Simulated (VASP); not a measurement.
# GaTc (P-6m2) in VASP: single point with r2SCAN

Aim: the single point of GaTc with r2SCAN.

All numbers are computed with VASP 6.6.1; they aren't measurements. Logs are shortened: lines on timing, memory, paths and dates and some standing lists are left out, and cuts for length are marked.

## Step 1: The crystal as given

It takes space group P-6m2 (No. 187, hexagonal). Conventional cell: a = 2.859 Å, b = 2.859 Å, c = 4.076 Å, α = 90.00°, β = 90.00°, γ = 120.00°. Ga (site symmetry -6m2) has 6 Tc at 2.62 Å and 6 Ga at 2.86 Å as nearest neighbours. Tc (site symmetry -6m2) is surrounded by 6 Ga at 2.62 Å and 6 Tc at 2.86 Å.

The cell comes from a database or a generator and needn't be the stable form of this composition.

## Step 2: Single point, r2SCAN

Input file POSCAR:

```
GaTc
1.0
    2.8588704400      0.0000000000      0.0000000000
   -1.4294352200      2.4758544300      0.0000000000
    0.0000000000      0.0000000000      4.0762936600
Ga Tc
1 1
Direct
    0.6666666716      0.3333333293      0.5000000000
    0.3333333319      0.6666666707      0.0000000000
```

Input file INCAR.step1:

```
PREC = Accurate ; ENCUT = 520
ISMEAR = -1 ; SIGMA = 0.05
LREAL = F ; LASPH = T
NELM = 100 ; NBANDS = 20
GGA = PE ; ALGO = Normal
EDIFF = 1E-4 ; LWAVE = T
LCHARG = F
```

Input file INCAR.step2:

```
PREC = Accurate ; ENCUT = 520
EDIFF = 1E-6 ; ISMEAR = -1
SIGMA = 0.05 ; LREAL = F
LASPH = T ; NELM = 100
ALGO = Normal ; ISIF = 2
LWAVE = F ; LCHARG = F
METAGGA = R2SCAN ; LMIXTAU = T
NBANDS = 20 ; ISTART = 1
```

Input file KPOINTS:

```
regular mesh
0
Gamma
  8 8 5
```

Potentials or basis: VASP PAW PBE potentials, release 64 (Ga_d, Tc_pv).

Launch:

```
> cat potpaw_PBE.64/Ga_d/POTCAR potpaw_PBE.64/Tc_pv/POTCAR > POTCAR
> cp INCAR.step1 INCAR
> mpirun -np 1 vasp_std > vasp.out
> cp INCAR.step2 INCAR
> mpirun -np 1 vasp_std > vasp.out
```

OUTCAR:

```text
PREC = Accurate
   ENCUT = 520
   EDIFF = 1E-6
   ISMEAR = -1
   LREAL = F
   LASPH = T
   NELM = 100
   ISIF = 2
   METAGGA = R2SCAN
   ISTART = 1

 ion  position               nearest neighbor table
   1  0.667  0.333  0.500-   2 2.62   2 2.62   2 2.62   2 2.62   2 2.62   2 2.62
   2  0.333  0.667  0.000-   1 2.62   1 2.62   1 2.62   1 2.62   1 2.62   1 2.62

  LATTYP: Found a hexagonal cell.
 ALAT       =     2.8588704400
 C/A-ratio  =     1.4258406408

  Lattice vectors:

 A1 = (   2.8588704400,   0.0000000000,   0.0000000000)
 A2 = (  -1.4294352200,   2.4758544300,   0.0000000000)
 A3 = (   0.0000000000,   0.0000000000,   4.0762936600)

Analysis of symmetry for initial positions (statically):
=====================================================================
 Subroutine PRICEL returns:
 Original cell was already a primitive cell.

 Routine SETGRP: Setting up the symmetry group for a
 hexagonal supercell.

 Subroutine GETGRP returns: Found 12 space group operations
 (whereof 12 operations were pure point group operations)
 out of a pool of 24 trial point group operations.

The static configuration has the point symmetry D_3h.

Analysis of symmetry for dynamics (positions and initial velocities):
=====================================================================
 Subroutine PRICEL returns:
 Original cell was already a primitive cell.

 Routine SETGRP: Setting up the symmetry group for a
 hexagonal supercell.

 Subroutine GETGRP returns: Found 12 space group operations
 (whereof 12 operations were pure point group operations)
 out of a pool of 24 trial point group operations.

The dynamic configuration has the point symmetry D_3h.

 Subroutine INISYM returns: Found 12 space group operations
 (whereof 12 operations are pure point group operations),
 and found     1 'primitive' translations

----------------------------------------------------------------------------------------

                                     Primitive cell

  volume of cell :      28.8526

  direct lattice vectors                    reciprocal lattice vectors
     2.858870440  0.000000000  0.000000000     0.349788499  0.201950484  0.000000000
    -1.429435220  2.475854430  0.000000000     0.000000000  0.403900968  0.000000000
     0.000000000  0.000000000  4.076293660     0.000000000  0.000000000  0.245320893

  length of vectors
     2.858870440  2.858870442  4.076293660     0.403900968  0.403900968  0.245320893

  position of ions in fractional coordinates (direct lattice)
     0.666666672  0.333333329  0.500000000
     0.333333332  0.666666671  0.000000000

  ion indices of the primitive-cell ions
   primitive index   ion index
                 1           1
                 2           2

----------------------------------------------------------------------------------------

 KPOINTS: regular mesh

Automatic generation of k-mesh.
 Grid dimensions read from file:
 generate k-points for:    8    8    5

 Generating k-lattice:

  Cartesian coordinates                     Fractional coordinates (reciprocal lattice)
     0.043723562  0.025243810  0.000000000     0.125000000 -0.000000000  0.000000000
     0.000000000  0.050487621  0.000000000     0.000000000  0.125000000  0.000000000
     0.000000000  0.000000000  0.049064179     0.000000000  0.000000000  0.200000000

  Length of vectors
     0.050487621  0.050487621  0.049064179

  Shift w.r.t. Gamma in fractional coordinates (k-lattice)
     0.000000000  0.000000000  0.000000000

 Subroutine IBZKPT returns following result:
 ===========================================

 Found     30 irreducible k-points:

 Following reciprocal coordinates:
            Coordinates               Weight
  0.000000  0.000000  0.000000      1.000000
  0.125000  0.000000  0.000000      6.000000
  0.250000  0.000000  0.000000      6.000000
  0.375000  0.000000  0.000000      6.000000
  0.500000  0.000000  0.000000      3.000000
  0.125000  0.125000  0.000000      6.000000
[... 16 lines left out ...]
  0.250000  0.000000  0.400000     12.000000
  0.375000  0.000000  0.400000     12.000000
 [... further k-points ...]
   k-points           NKPTS =     30   k-points in BZ     NKDIM =     30   number of bands    NBANDS=     20
   number of dos      NEDOS =    301   number of ions     NIONS =      2
   total plane-waves  NPLWV =  17280
   dimension x,y,z NGX =    24 NGY =   24 NGZ =   30
   dimension x,y,z NGXF=    48 NGYF=   48 NGZF=   60
   ions per type =               1   1
   NGX,Y,Z   is equivalent  to a cutoff of  13.96, 13.96, 12.24 a.u.
   NGXF,Y,Z  is equivalent  to a cutoff of  27.91, 27.91, 24.47 a.u.
 SYSTEM =  unknown system
   PREC   = accura    normal or accurate (medium, high low for compatibility)
   ISTART =      1    job   : 0-new  1-cont  2-samecut
   ICHARG =      0    charge: 1-file 2-atom 10-const
   ISPIN  =      1    spin polarized calculation?
   LNONCOLLINEAR =      F non collinear calculations
   LSORBIT =      F    spin-orbit coupling
   LASPH  =      T    aspherical Exc in radial PAW
   ENCUT  =  520.0 eV  38.22 Ry    6.18 a.u.   5.32  5.32  7.58*2*pi/ulx,y,z
   NELM   =    100;   NELMIN=  2; NELMDL=  0     # of ELM steps
   EDIFF  = 0.1E-05   stopping-criterion for ELM
   LREAL  =      F    real-space projection
   EDIFFG = 0.1E-04   stopping-criterion for IOM
   NSW    =      0    number of steps for IOM
   IBRION =     -1    ionic relax: 0-MD 1-quasi-New 2-CG
   NFREE  =      0    steps in history (QN), initial steepest desc. (CG)
   ISIF   =      2    stress and relaxation
   ISYM   =      2    0-nonsym 1-usesym 2-fastsym
   POTIM  = 0.5000    time-step for ionic-motion
   TEBEG  =    0.0;   TEEND  =   0.0 temperature during run
   PSTRESS=    0.0 pullay stress
   NELECT =      26.0000    total number of electrons
   NUPDOWN=      -1.0000    fix difference up-down
   EMIN   =  10.00;   EMAX   =-10.00  energy-range for DOS
   EFERMI =   0.00;   METHOD = LEGACY
   ISMEAR =    -1;   SIGMA  =   0.05  broadening in eV -4-tet -1-fermi 0-gaus
   EFERMI_NEDOS =   21; number of points for ismear=-14 and -15
   IALGO  =     38    algorithm
   IMIX   =      4    mixing-type and parameters
     AMIX     =   0.40;   BMIX     =  1.00
     AMIX_MAG =   1.60;   BMIX_MAG =  1.00
  volume/ion in A,a.u.               =      14.43        97.35
  Fermi-wavevector in a.u.,A,eV,Ry     =   1.581264  2.988155 34.019932  2.500394
  Thomas-Fermi vector in A             =   2.681366
   LORBIT       =      0    0 simple, 1 ext, 2 COOP (PROOUT), +10 PAW based schemes
   METAGGA = R2SCAN    functional components
   LHFCALC =     F    Hartree Fock is set to
   AEXX    =    0.0000 exact exchange contribution
   IVDW    =     0    specifies the selected vdW correction
   LEPSILON=     F    determine dielectric tensor
   LRPA    =     F    only Hartree local field effects (RPA)
 non-spin polarized calculation
  energy-cutoff  :      520.00
  volume of cell :       28.85
 maximum number of plane-waves:       795
 NGX is ok and might be reduce to    24
   NGX = 11   NGY = 11   NGZ = 15

 number of electron      26.0000012 magnetization

 Free energy of the ion-electron system (eV)
  ---------------------------------------------------
  ext. energy  EPLUGINS =         0.00000000
  ---------------------------------------------------
  free energy    TOTEN  =       -37.55139108 eV

  energy without entropy =      -37.53125524  energy(sigma->0) =      -37.54132316

 E-fermi :  10.0671     XC(G=0): -14.4351

 val. band max:       10.0469033052   @ k =   0.1250   0.1250   0.2000
 cond. band min:      10.0692319805   @ k =   0.3750   0.0000   0.4000
 fundamental gap:      0.0223286753
 Fermi energy:        10.0670595230

 k-point     1 :       0.0000    0.0000    0.0000
  band No.  band energies     occupation
      1     -30.0124      2.00000
      2     -29.6254      2.00000
      3     -29.6254      2.00000
      4      -5.1690      2.00000
      5      -5.1332      2.00000
      6      -5.1331      2.00000
[... 12 lines left out ...]
     19      23.7104      0.00000
     20      27.1267      0.00000

 k-point     2 :       0.1250    0.0000    0.0000
  band No.  band energies     occupation
      1     -29.9967      2.00000
      2     -29.7288      2.00000
      3     -29.6493      2.00000
      4      -5.1675      2.00000
      5      -5.1167      2.00000
      6      -5.0906      2.00000
[... 12 lines left out ...]
     19      24.3712      0.00000
     20      27.4057      0.00000

 k-point     3 :       0.2500    0.0000    0.0000
  band No.  band energies     occupation
      1     -29.9736      2.00000
      2     -29.9588      2.00000
      3     -29.7066      2.00000
      4      -5.2300      2.00000
      5      -5.0238      2.00000
      6      -5.0169      2.00000
[... 12 lines left out ...]
     19      24.3114      0.00000
     20      24.7554      0.00000

 k-point     4 :       0.3750    0.0000    0.0000
  band No.  band energies     occupation
      1     -30.2115      2.00000
      2     -29.9206      2.00000
      3     -29.7633      2.00000
      4      -5.2971      2.00000
      5      -5.0878      2.00000
      6      -4.9734      2.00000
[... 12 lines left out ...]
     19      22.9999      0.00000
     20      23.9314      0.00000

 k-point     5 :       0.5000    0.0000    0.0000
  band No.  band energies     occupation
      1     -30.3082      2.00000
      2     -29.9048      2.00000
      3     -29.7865      2.00000
      4      -5.3255      2.00000
      5      -5.1175      2.00000
      6      -4.9828      2.00000
[... 12 lines left out ...]
     19      22.4394      0.00000
     20      23.3030      0.00000
[... 353 lines left out ...]
      6      -5.1396      2.00000
[... 12 lines left out ...]
     19      23.9882      0.00000
     20      26.4661      0.00000

 k-point    22 :       0.1250    0.0000    0.4000
  band No.  band energies     occupation
      1     -30.0138      2.00000
      2     -29.7282      2.00000
      3     -29.6490      2.00000
      4      -5.1665      2.00000
      5      -5.0989      2.00000
      6      -5.0948      2.00000
[... 12 lines left out ...]
     19      24.4868      0.00000
     20      24.9604      0.00000

 k-point    23 :       0.2500    0.0000    0.4000
  band No.  band energies     occupation
      1     -29.9735      2.00000
      2     -29.9714      2.00000
      3     -29.7063      2.00000
      4      -5.2222      2.00000
      5      -5.0467      2.00000
      6      -5.0025      2.00000
[... 12 lines left out ...]
     19      23.1556      0.00000
     20      24.3744      0.00000

 k-point    24 :       0.3750    0.0000    0.4000
  band No.  band energies     occupation
      1     -30.2091      2.00000
      2     -29.9321      2.00000
      3     -29.7631      2.00000
      4      -5.2786      2.00000
      5      -5.1281      2.00000
      6      -4.9476      2.00000
[... 12 lines left out ...]
     19      21.5067      0.00000
     20      24.5755      0.00000

 [... further k-points ...]
[... 5 lines left out ...]
  --------------------------------------------------------------------------------------
  -------------------------------------------------------------------------------------
  Total        0.1350733      0.1350733     -0.0299632      0.0000000     -0.0000000     -0.0000000
  in kB        7.5005825      7.5005825     -1.6638497      0.0000000     -0.0000000     -0.0000000
  external PRESSURE =       4.4457718 kB  Pullay stress =       0.0000000 kB

 VOLUME and BASIS-vectors are now :
 -----------------------------------------------------------------------------
  energy-cutoff  :      520.00
  volume of cell :       28.85
      direct lattice vectors                 reciprocal lattice vectors
     2.858870440  0.000000000  0.000000000     0.349788499  0.201950484  0.000000000
    -1.429435220  2.475854430  0.000000000     0.000000000  0.403900968  0.000000000
     0.000000000  0.000000000  4.076293660     0.000000000  0.000000000  0.245320893

 POSITION                                       TOTAL-FORCE (eV/Angst)
 -----------------------------------------------------------------------------------
      1.42944      0.82528      2.03815         0.000000      0.000000      0.000000
     -0.00000      1.65057      0.00000        -0.000000     -0.000000      0.000000
 -----------------------------------------------------------------------------------
    total drift:                               -0.000003     -0.000003      0.000000

  FREE ENERGIE OF THE ION-ELECTRON SYSTEM (eV)
  ---------------------------------------------------
  free  energy   TOTEN  =       -37.5513910805 eV

  energy  without entropy=      -37.5312552439  energy(sigma->0) =      -37.54132316
```

Wall time 1.9 min (1 thread of Intel Xeon 6975P-C, shared host); peak memory 0.16 GiB.

Results:

| Quantity | Value |
| --- | --- |
| Free energy | -37.5514 eV |
| Pressure | 0.4 GPa |
| Band gap on the k mesh | none (metal or under the smearing width) |

Caveat: the PAW data sets were made with another functional, which shifts forces and pressure a little.
